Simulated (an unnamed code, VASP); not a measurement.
## C (Graphite): VASP beside the unnamed code

Aim: how closely do two programs agree when they are given the same cell, functional and k mesh? The cell is taken from a series of runs on this material, whose earlier steps may have relaxed, scaled, displaced or heated it; both programs get it as it stands.

Calculated with the unnamed code; plane waves, with VASP 6.6.1 beside it; LDA.

### Step 1. Starting point

The structure is hexagonal, space group P6_3/mmc (No. 194). Conventional cell: a = 2.470 Å, b = 2.470 Å, c = 6.580 Å, α = 90.00°, β = 90.00°, γ = 120.00°. C has 3 C at 1.43 Å nearest. C has 3 C at 1.43 Å nearest.

### Step 2. The unnamed code: zone-centre phonons, LDA

The unnamed code runs on its default PAW (the set named soft_2) files.

Second derivatives magnify differences that forces hide, and they need a tight electronic threshold.

input.yaml reads:

```yaml
crystal:
  lattice:
    - [2.4704394671, 0.0, 0.0]
    - [-1.2352197336, 2.139463337, 0.0]
    - [0.0, 0.0, 6.5804217374]
  atoms:
    - { symbol: C, position: [0.0, 0.0, 0.75] }
    - { symbol: C, position: [0.0, 0.0, 0.25] }
    - { symbol: C, position: [0.3333333333, 0.6666666667, 0.75] }
    - { symbol: C, position: [0.6666666667, 0.3333333333, 0.25] }
kpoints:
  mp_grid: { grid: [12, 12, 4] }
hamiltonian:
  xc: lda
scf:
  occupations: { method: gaussian, width: 0.1 }
output:
  eigenvalues: true
basis:
  ecutwfc: 260.0
phonons:
  method: dfpt
```

The run is started by

```console
> dft run input.yaml --threads 8 --pin off --max-ram 14336MiB --backend cpu --events-out ev --progress --plain --runs-dir out
```

Numbers of over 12 decimals in the logs are rounded to 6 here.

The program printed:

```text
Warning: basis.ecutwfc = 260 eV is below the records' recommended 420 eV, and the density's cutoff is lower with it unless basis.ecutrho_ratio is high enough to keep the records' density cutoff: compare with a run at a higher cutoff
zone centre: on kpoints.mp_grid the ground state, and the responses unless they are solved on pairs of k-points, stand on 129 of the mesh's 576 k-points, reduced under 4 symmetry operations, with k and −k counted as one. Each operation leaves every solved displacement unchanged or reverses it
Engine: dft, aarch64-unknown-linux-gnu
Pseudopotentials: kind: paw
Pseudopotential: C, paw, valence charge 4, recommended cutoff 420 eV (normal), C.paw
Functional definition: SPW92
  exchange = slater_x
  correlation = pw_c
Crystal: 4 atoms, lattice volume = 34.780 Å³
Basis set: ecut = 260 eV, 335 PW (Γ), exchange–correlation on 30×30×72 points (8 copies of the dense FFT grid, shifted against one another)
Bands: 12, of which v1, the nominal top of the filled ones, is band 8 counted from 1 (7 counted from 0)
Symmetry: 24 space group operations
k-points: 129 of 576 (irreducible under 4 space group operations, time reversal used)
Non-local potential: C, projectors of the file, l = 0: 2, l = 1: 2, l = 2: 1
PAW form: soft (Blöchl's): semilocal exchange-correlation on the pseudo side does not see the compensation charge
PAW frozen core: C, regenerated for the run's functional, and the local potential with it (the file was generated under x = pbe(κ = 0.804, μ = 0.219515), c = pbe(β = 0.066725))
PAW one-centre angular grid: C, 110 points (default); XC on 64 Gauss nodes
Initial density: superposition of atomic densities (neutral atoms: chi_scale 0, normalization atom), corrected by the library's trained network
Initial wavefunctions: pseudopotential atomic-orbital guess
Functional: x = slater, c = lda
SCF iter   1: F=—  HF=-970.196375 eV  |F-HF|=—  |Δ(HF+E_count)|=         —  Δρ=1.79e-2  dr2=3.48e-2  ethr=1.77e-3  ⟨swp⟩=4.5  Hψ=7911  notcnv=0
preconditioner: auto → none  [metal: Δε(μ)=0.033 eV  Ē_g=15.570 eV  σ=0.100 eV  W_gap=0.19  n_scr=4 (ndim 8)  ℏωp=25.2 eV  f_vac=0.000  D(μ)=0.36/eV (n_scr^D=2)  sad-step TF]
SCF iter   2: F=—  HF=-970.192455 eV  |F-HF|=—  |Δ(HF+E_count)|=   3.92e-3  Δρ=9.62e-3  dr2=1.14e-2  ethr=2.17e-4  ⟨swp⟩=1.0  Hψ=2580  notcnv=0
SCF iter   3: F=—  HF=-970.190086 eV  |F-HF|=—  |Δ(HF+E_count)|=   2.37e-3  Δρ=4.79e-4  dr2=4.35e-5  ethr=7.14e-5  ⟨swp⟩=2.3  Hψ=2600  notcnv=0
SCF iter   4: F=—  HF=-970.190112 eV  |F-HF|=—  |Δ(HF+E_count)|=   2.60e-5  Δρ=8.14e-5  dr2=1.39e-6  ethr=2.72e-7  ⟨swp⟩=2.5  Hψ=2558  notcnv=0
SCF iter   5: F=—  HF=-970.190113 eV  |F-HF|=—  |Δ(HF+E_count)|=   1.28e-6  Δρ=1.33e-5  dr2=2.94e-8  ethr=8.72e-9  ⟨swp⟩=2.5  Hψ=2577  notcnv=0
SCF iter   6: F=—  HF=-970.190113 eV  |F-HF|=—  |Δ(HF+E_count)|=  4.74e-10  Δρ=9.79e-7  dr2=9.84e-11  ethr=1.84e-10  ⟨swp⟩=2.5  Hψ=2560  notcnv=0
SCF iter   7: F=-970.190113 eV  HF=-970.190113 eV  |F-HF|=6.82e-13  |Δ(HF+E_count)|=  6.91e-11  Δρ=1.52e-7  dr2=3.45e-12  ethr=1.00e-12  ⟨swp⟩=6.5  Hψ=7440  notcnv=0
SCF 1 converged in 7 iterations: F = -970.190113 eV  dr2 = 3.45e-12
  greatest PAW one-centre occupation: 0.656 electrons in one spin orbital (limit 2), on the C atom at site 1 (counted from 0), in its partial waves of l = 0
DFPT response loops at Γ: preconditioner auto → Kerker (q_TF=auto, 2.397 Å⁻¹) (partly filled bands, converged f_vac=0.000); β = 1.00, the filter's whole step (`scf.mixing.beta` (0.50) is not read by the response loops under this deck's `scf.mixing.preconditioner`; to damp them name `kerker` or `kerker_dos`, under which they read `scf.mixing.beta`, and type it under 1.00, their step now; both keys bind the ground state too); Broyden in place of MSR1
SCF converged after 7 iterations
Free energy (F): -970.190113 eV
Harris-Foulkes:  -970.190113 eV  (|F-HF|=6.82e-13)
Internal energy: -970.188269 eV  (E = F + TS)
E sigma→0 (E₀):  -970.189191 eV
Entropy (-TS):   -0.001844 eV (-0.461 meV/atom)
Fermi energy:    6.933263 eV
--- Per-component energies (eV) ---
  E_band       = -34.264246
  E_kinetic    = 364.889756
  E_local      = -585.498267  (includes V_loc(G=0)·N_el)
  E_nonlocal   = 106.494908
  E_hartree    = 172.693313
  E_xc         = -191.202571
  E_vxc        = -237.818731  (∫ρ·V_xc dr)
  E_paw        = -364.999264  (= ΣΔE_a)
  E_vpaw       = -27.718653  (= ΣTr[D̂ρ^β])
  E_aug_tail   = 0.000114  (compensation charges beyond the density's cutoff)
  E_ewald      = -472.817588
  E_core_change = 0.251330  (= ΣΔE_core)
  E_smearing   = -0.001844  (= −TS)
  E_closure    = -0.000000  (closes the sum)
  Σ components = -970.190113   (vs F -970.190113, Δ=0.00e0)
--- Band table (eV; the first three rows and the last of 129) ---
  k-point 0: bands = [... 4 lower, 3.9382, 3.9382, 4.0615, 4.0615, 10.9929, 15.3152, 15.3152, 15.3842]
  k-point 1: bands = [... 4 lower, 3.9345, 3.9345, 3.9530, 3.9530, 11.8021, 15.2696, 15.2696, 15.3118]
  k-point 2: bands = [... 4 lower, 3.9401, 3.9401, 3.9401, 3.9401, 13.8263, 13.8263, 15.2877, 15.2877]
  k-point 128: bands = [... 4 lower, -1.9930, -1.9930, 4.1691, 4.1691, 9.7576, 9.7576, 17.1892, 17.1892]
--- Phonons (Γ-DFPT): 4 representative perturbations + reference, on 129 of 576 k-points (Σ response iterations 12) ---
  k mesh reduced under 4 symmetry operations, with k and −k counted as one. Each operation leaves every solved displacement unchanged or reverses it
  ASR residual: 1.235e-4 → 0.000e0 eV/Å²; symmetrization residual: 7.498e-7 eV/Å²
  ASR residual per site (eV/Å²): 3.82e-5 3.82e-5 1.23e-4 1.23e-4
  Γ frequencies (cm⁻¹): 0.00 0.00 0.00 42.50 42.50 118.30 850.08 860.73 1520.47 1520.47 1523.55 1523.55
  non-analytic LO–TO correction: not included (Born effective charges unavailable; polar crystals: no LO–TO splitting at Γ)
```

Wall time 1.8 s (8 threads of Arm Neoverse V2, shared host); peak memory 0.37 GiB.

In the SCF lines HF is the Harris–Foulkes energy and dr2 the Hartree energy of the density residual, in eV; the loop may stop once dr2 is under the threshold and the program's other checks hold. Hψ counts applications of the Hamiltonian.

### Step 3. VASP: zone-centre phonons, LDA

The same cell, functional (in two slightly different forms), mesh and smearing now go to VASP, with its own data sets.

Lines of VASP's logs that name or quote its potential files are left out.

INCAR reads:

```
SYSTEM = C
PREC = Accurate
ENCUT = 600
EDIFF = 1E-08
NELM = 120
ISMEAR = 0
SIGMA = 0.1
LREAL = .FALSE.
ALGO = Normal
GGA = PW92
NBANDS = 14
LORBIT = 11
LWAVE = .FALSE.
LCHARG = .FALSE.
ISIF = 2
IBRION = 8
LASPH = .TRUE.
GGA_COMPAT = .FALSE.
KPAR = 2
```

POSCAR reads:

```
C
1.0
    2.4704394671      0.0000000000      0.0000000000
   -1.2352197336      2.1394633370      0.0000000000
    0.0000000000      0.0000000000      6.5804217374
C
4
Direct
    0.0000000000      0.0000000000      0.7500000000
    0.0000000000      0.0000000000      0.2500000000
    0.3333333333      0.6666666667      0.7500000000
    0.6666666667      0.3333333333      0.2500000000
```

KPOINTS reads:

```
Automatic mesh
0
Gamma
12 12 4
0 0 0
```

PAW data sets: C (LDA family, release 64).

The run is started by

```console
> mpirun -np 2 vasp_std
```

The program printed:

```text
[banner, memory and clock lines left out]
running    2 mpi-ranks, on    1 nodes
 distrk:  each k-point on    1 cores,    2 groups
 distr:  one band on    1 cores,    1 groups

 POSCAR found type information on POSCAR C
 POSCAR found :  1 types and       4 ions
|                                                                             |
|               ----> ADVICE to this user running VASP <----                  |
|                                                                             |
|     You enforced a specific xc type in the INCAR file but a different       |
|     [... a line on the potential file left out ...]
|     I HOPE YOU KNOW WHAT YOU ARE DOING!                                     |
|                                                                             |

 LDA part: xc-table for (Slater(with rela. corr.)+PW92), standard interpolation
 POSCAR, INCAR and KPOINTS ok, starting setup
 FFT: planning ... GRIDC
 FFT: planning ... GRID_SOFT
 FFT: planning ... GRID
 WAVECAR not read
 entering main loop
       N       E                     dE             d eps       ncg     rms          rms(c)
DAV:   1     0.404875284962E+02    0.40488E+02   -0.88586E+03  1604   0.119E+03
DAV:   2    -0.396791632278E+02   -0.80167E+02   -0.72995E+02  2168   0.218E+02
DAV:   3    -0.430720632624E+02   -0.33929E+01   -0.33645E+01  2082   0.432E+01
DAV:   4    -0.431119043320E+02   -0.39841E-01   -0.39801E-01  2004   0.549E+00
DAV:   5    -0.431127340483E+02   -0.82972E-03   -0.82927E-03  2088   0.765E-01    0.904E+00
DAV:   6    -0.411004450531E+02    0.20123E+01   -0.17011E+00  1866   0.849E+00    0.513E+00
DAV:   7    -0.404812405299E+02    0.61920E+00   -0.18255E+00  1824   0.901E+00    0.137E+00
DAV:   8    -0.404833541111E+02   -0.21136E-02   -0.85800E-02  1950   0.190E+00    0.290E-01
DAV:   9    -0.404819193659E+02    0.14347E-02   -0.30235E-03  2034   0.400E-01    0.923E-02
DAV:  10    -0.404818974500E+02    0.21916E-04   -0.29507E-04  1974   0.123E-01    0.284E-02
DAV:  11    -0.404818983014E+02   -0.85146E-06   -0.97398E-06  1970   0.254E-02    0.266E-03
DAV:  12    -0.404818981590E+02    0.14246E-06   -0.29656E-07  2118   0.420E-03    0.153E-03
DAV:  13    -0.404818981683E+02   -0.93978E-08   -0.38099E-08  1974   0.151E-03
   1 F= -.40481898E+02 E0= -.40480940E+02  d E =-.191659E-02
 Linear response reoptimize wavefunctions to high precision
DAV:   1    -0.404818981698E+02   -0.14085E-08   -0.13155E-09  1620   0.278E-04
DAV:   2    -0.404818981698E+02   -0.27285E-11   -0.18636E-10  1314   0.115E-04
 Linear response DOF=           4
 Linear response progress:
  Degree of freedom:   1/  4
       N       E                     dE             d eps       ncg     rms          rms(c)
RMM:   1    -0.131365485390E+00   -0.13137E+00   -0.11008E-02 14353   0.235E+00
RMM:   2    -0.116908177406E+00    0.14457E-01   -0.85544E-05 10305   0.517E-01    0.239E-01
RMM:   3    -0.117125284079E+00   -0.21711E-03    0.93600E-04 10135   0.187E-01    0.129E-01
RMM:   4    -0.118156638831E+00   -0.10314E-02    0.76992E-04  9675   0.183E-01    0.146E-02
RMM:   5    -0.118264454786E+00   -0.10782E-03   -0.10440E-04 11040   0.251E-02    0.178E-03
RMM:   6    -0.118259215359E+00    0.52394E-05   -0.34513E-06 11274   0.318E-03    0.625E-04
RMM:   7    -0.118252854026E+00    0.63613E-05    0.85976E-06 11197   0.100E-03    0.177E-04
RMM:   8    -0.118254299734E+00   -0.14457E-05    0.10096E-05 11473   0.465E-04    0.268E-05
RMM:   9    -0.118254468668E+00   -0.16893E-06    0.32822E-06 11946   0.268E-04    0.530E-06
RMM:  10    -0.118254576295E+00   -0.10763E-06    0.48695E-06 12097   0.224E-04    0.302E-06
RMM:  11    -0.118254471316E+00    0.10498E-06    0.46509E-06 11945   0.211E-04    0.102E-06
RMM:  12    -0.118254459529E+00    0.11787E-07    0.43775E-06 10860   0.208E-04    0.157E-07
RMM:  13    -0.118254452845E+00    0.66844E-08    0.43540E-06  9127   0.207E-04    0.103E-07
RMM:  14    -0.118254452481E+00    0.36422E-09    0.42972E-06  8543   0.206E-04    0.104E-07
RMM:  15    -0.118254453487E+00   -0.10059E-08    0.42562E-06  8321   0.206E-04    0.880E-08
 first order change of Fermi-energy  -0.11992E-03
 force on displaced ion       1 direction 1 : -50.502  -1.560   0.000
 Linear response progress:
  Degree of freedom:   2/  4
       N       E                     dE             d eps       ncg     rms          rms(c)
RMM:   1    -0.135606974953E+00   -0.13561E+00    0.60650E-02  3477   0.206E+00
RMM:   2    -0.136000744340E+00   -0.39377E-03   -0.17004E-03  3002   0.280E-01    0.191E-01
RMM:   3    -0.135842376436E+00    0.15837E-03   -0.54870E-04  2838   0.146E-01    0.992E-02
RMM:   4    -0.136105049011E+00   -0.26267E-03   -0.26328E-04  3032   0.101E-01    0.219E-02
RMM:   5    -0.136007801059E+00    0.97248E-04   -0.11316E-05  3262   0.214E-02    0.281E-03
RMM:   6    -0.135998130927E+00    0.96701E-05   -0.19976E-06  3453   0.418E-03    0.823E-04
RMM:   7    -0.135987432055E+00    0.10699E-04   -0.35415E-08  3104   0.155E-03    0.214E-04
RMM:   8    -0.135986966320E+00    0.46573E-06   -0.15889E-07  3569   0.505E-04    0.384E-05
RMM:   9    -0.135987151196E+00   -0.18488E-06   -0.84832E-08  3616   0.264E-04    0.103E-05
RMM:  10    -0.135987169808E+00   -0.18612E-07   -0.47006E-08  3712   0.230E-04    0.148E-06
RMM:  11    -0.135987171028E+00   -0.12193E-08   -0.22897E-08  3496   0.222E-04    0.567E-07
 first order change of Fermi-energy   0.14523E-03
 force on displaced ion       1 direction 3 :   0.000   0.000 -17.295
 Linear response progress:
  Degree of freedom:   3/  4
       N       E                     dE             d eps       ncg     rms          rms(c)
RMM:   1    -0.132159021813E+00   -0.13216E+00   -0.18368E-02 14335   0.235E+00
RMM:   2    -0.117817139692E+00    0.14342E-01   -0.84339E-03 10307   0.515E-01    0.239E-01
RMM:   3    -0.117573972288E+00    0.24317E-03   -0.28747E-03 10137   0.189E-01    0.129E-01
RMM:   4    -0.118567619416E+00   -0.99365E-03   -0.25962E-03  9592   0.185E-01    0.146E-02
RMM:   5    -0.118321134669E+00    0.24648E-03    0.76614E-05 11032   0.259E-02    0.179E-03
RMM:   6    -0.118333656063E+00   -0.12521E-04    0.53433E-06 11234   0.330E-03    0.626E-04
RMM:   7    -0.118328270078E+00    0.53860E-05    0.78400E-06 11162   0.105E-03    0.178E-04
RMM:   8    -0.118330458800E+00   -0.21887E-05    0.17997E-06 11473   0.502E-04    0.266E-05
RMM:   9    -0.118329737169E+00    0.72163E-06    0.45067E-06 11918   0.303E-04    0.643E-06
RMM:  10    -0.118329937853E+00   -0.20068E-06    0.42797E-06 12123   0.256E-04    0.308E-06
RMM:  11    -0.118329884820E+00    0.53033E-07    0.29978E-06 12011   0.244E-04    0.487E-07
RMM:  12    -0.118329889313E+00   -0.44930E-08    0.32658E-06 10865   0.240E-04    0.106E-07
RMM:  13    -0.118329898486E+00   -0.91733E-08    0.32057E-06  9065   0.239E-04    0.117E-07
RMM:  14    -0.118329899924E+00   -0.14377E-08    0.32469E-06  8541   0.238E-04    0.718E-08
 first order change of Fermi-energy   0.97970E-04
 force on displaced ion       3 direction 1 : -50.447  -1.561   0.000
 Linear response progress:
  Degree of freedom:   4/  4
       N       E                     dE             d eps       ncg     rms          rms(c)
RMM:   1    -0.136230470747E+00   -0.13623E+00    0.59240E-02  3512   0.206E+00
RMM:   2    -0.136617847476E+00   -0.38738E-03   -0.14537E-03  2975   0.276E-01    0.191E-01
RMM:   3    -0.136465866961E+00    0.15198E-03   -0.51842E-04  2827   0.148E-01    0.982E-02
RMM:   4    -0.136740638036E+00   -0.27477E-03   -0.24021E-04  3027   0.102E-01    0.217E-02
RMM:   5    -0.136651182321E+00    0.89456E-04   -0.12961E-05  3304   0.217E-02    0.281E-03
RMM:   6    -0.136643253466E+00    0.79289E-05   -0.11182E-07  3443   0.446E-03    0.870E-04
RMM:   7    -0.136631859890E+00    0.11394E-04   -0.10651E-07  3124   0.173E-03    0.217E-04
RMM:   8    -0.136631328375E+00    0.53151E-06   -0.76347E-08  3566   0.559E-04    0.385E-05
RMM:   9    -0.136631519271E+00   -0.19090E-06   -0.81406E-08  3637   0.297E-04    0.119E-05
RMM:  10    -0.136631538620E+00   -0.19349E-07   -0.65380E-08  3695   0.263E-04    0.155E-06
RMM:  11    -0.136631539671E+00   -0.10508E-08   -0.12899E-07  3548   0.254E-04    0.526E-07
RMM:  12    -0.136631543809E+00   -0.41387E-08   -0.12311E-07  2999   0.252E-04    0.179E-07
RMM:  13    -0.136631543585E+00    0.22475E-09   -0.10143E-07  2711   0.251E-04    0.124E-07
RMM:  14    -0.136631543301E+00    0.28354E-09   -0.11365E-07  2453   0.251E-04    0.485E-08
 first order change of Fermi-energy   0.15748E-03
 force on displaced ion       3 direction 3 :   0.000  -0.000 -17.636
 Linear response finished
```

(Part 1 of 2 ends here.)

[Lines on the potential files, build, host, timing and source positions are cut from VASP's logs without a mark.]

[Logs are printed without paths, hosts, clocks, repeated set-up lines and the standing remarks that a program may print on its own settings, such as how far it seeks lower states.]

[Hosts, paths, dates, database ids (printed as entryN), source tags and the programs' standing remarks are cut or masked in the printed files.]

[VASP runs that did not converge can be left out without a line of their own.]
